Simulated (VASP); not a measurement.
# Settings for ZnS: self-consistent run

ZnS, P3m1 (no. 156), 4 atoms in the cell. MS2; PAW potentials Zn, S (PBE set). VASP 6.6.1. The cell is changed on purpose: last atom moved by 0.04 Å along z, cell strained by +1.0% along z.

Wanted: stress within 0.2 GPa.

What the run is for: stress; Accuracy asked: standard.

POSCAR:
```
ZnS
1.0
    3.8110000000      0.0000000000      0.0000000000
   -1.9055000000      3.3004228138      0.0000000000
    0.0000000000      0.0000000000      6.2963400000
Zn S
2 2
Direct
    0.6666666700      0.3333333300      0.5000000000
    0.3333333300      0.6666666700      0.0000000000
    0.6666666700      0.3333333300      0.8850000000
    0.3333333300      0.6666666700      0.3914164300
```

The series start from Plane-wave cutoff (eV): 360; k-point mesh: 7 × 7 × 4; Electronic threshold (eV): 1e-6; Aspherical gradient terms in the spheres (LASPH): yes; Support grid and gradient cutoff: ADDGRID=False GGA_COMPAT=False. Each series keeps the choices made before it, and each single choice may use up half of a tolerance.

## Plane-wave cutoff (eV)

| Plane-wave cutoff (eV) | Stress, largest deviation (GPa) | SCF iterations | Time (s) |
|---|---|---|---|
| 220 | 16.34 | 23 | 47 |
| 280 | 0.72 | 23 | 56 |
| 320 | 0.23 | 24 | 63 |
| 360 | 0.53 | 25 | 66 |
| 410 | 0.63 | 19 | 101 |
| 480 | 0.24 | 23 | 131 |
| 580 | 0.40 | 20 | 154 |
| 720 (reference) | 0.00 | 26 | 232 |

## k-point mesh

| k-point mesh | Stress, largest deviation (GPa) | SCF iterations | Time (s) |
|---|---|---|---|
| 2 × 2 × 1 | 6.26 | 26 | 36 |
| 3 × 3 × 2 | 0.84 | 20 | 62 |
| 4 × 4 × 2 | 0.24 | 24 | 86 |
| 4 × 4 × 3 | 0.35 | 20 | 83 |
| 6 × 6 × 3 | 0.02 | 26 | 183 |
| 7 × 7 × 4 | 0.01 | 26 | 232 |
| 8 × 8 × 5 | 0.00 | 26 | 304 |
| 11 × 11 × 6 | 0.00 | 27 | 507 |
| 13 × 13 × 7 (reference) | 0.00 | 26 | 810 |

## Electronic threshold (eV)

| Electronic threshold (eV) | Stress, largest deviation (GPa) | SCF iterations | Time (s) |
|---|---|---|---|
| 0.001 | 0.45 | 15 | 96 |
| 0.0001 | 0.05 | 18 | 84 |
| 1e-5 | 0.01 | 19 | 100 |
| 1e-6 | 0.00 | 26 | 183 |
| 1e-7 (reference) | 0.00 | 30 | 170 |

## Aspherical gradient terms in the spheres (LASPH)

| Aspherical gradient terms in the spheres (LASPH) | Stress, largest deviation (GPa) | SCF iterations | Time (s) |
|---|---|---|---|
| yes | 0.00 | 18 | 84 |
| no | 0.04 | 18 | 99 |

## Support grid and gradient cutoff

| Support grid and gradient cutoff | Stress, largest deviation (GPa) | SCF iterations | Time (s) |
|---|---|---|---|
| ADDGRID=False GGA_COMPAT=False | 0.00 | 18 | 84 |
| ADDGRID=True GGA_COMPAT=False | 0.01 | 18 | 123 |
| ADDGRID=False GGA_COMPAT=True | 0.02 | 18 | 89 |

## Question

The rows run from the loosest to the tightest (no order: aspherical gradient terms in the spheres, support grid and gradient cutoff). For each series: choose the loosest value from which every tighter one stays within half of the tolerance; where there is no order, keep the first row unless others stay within half of the tolerance and take at least 30 % less time, and then take the fastest.

## Answer

- Plane-wave cutoff (eV): 720, the tightest run, since the next looser one is off by more than half of the tolerance (convergence isn't shown beyond it)
- k-point mesh: 6 × 6 × 3
- Electronic threshold (eV): 0.0001
- Aspherical gradient terms in the spheres (LASPH): yes
- Support grid and gradient cutoff: ADDGRID=False GGA_COMPAT=False

## All choices together

| Input | Stress, largest deviation (GPa) | Time (s) |
|---|---|---|
| the program's defaults (naive) | 0.50 | 5.5 |
| chosen settings | 0.06 | 84 |
| reference settings throughout | 0.00 | 833 |

The chosen settings stay within the tolerance of the reference run, but the reference itself isn't shown to be converged in: Plane-wave cutoff (eV).

Values of the reference run: Stress: 0.4537, 0, 0, 0, 0.4537, 0, 0, 0, -2.875 GPa.

## The input

INCAR:
```
SYSTEM = ZnS
METAGGA = MS2 ; ISMEAR = 0
SIGMA = 0.03 ; LWAVE = .False.
LCHARG = .False. ; ISIF = 2
PREC = Accurate ; LASPH = .True.
LREAL = .False. ; ALGO = Normal
EDIFF = 1E-4 ; NELM = 120
GGA_COMPAT = .False. ; ENCUT = 720
EFERMI = MIDGAP ; LMIXTAU = .True.
KPAR = 2 ; ADDGRID = .False.
```

KPOINTS:
```
Automatic mesh
0
Gamma
  6 6 3
  0 0 0
```

Commands:
```
cat potpaw_PBE.64/Zn/POTCAR potpaw_PBE.64/S/POTCAR > POTCAR
mpirun -np 2 vasp_std > vasp.out
```

The chosen input took VASP 6.6.1 84 s on 2 cores (Intel Xeon Platinum 8488C (Sapphire Rapids)), a shared host.

## An input that fails: too few electronic steps

The electronic loop stops at its limit of 4 steps.

Changes against the starting input:
```
- NELM = 120
+ NELM = 4
```
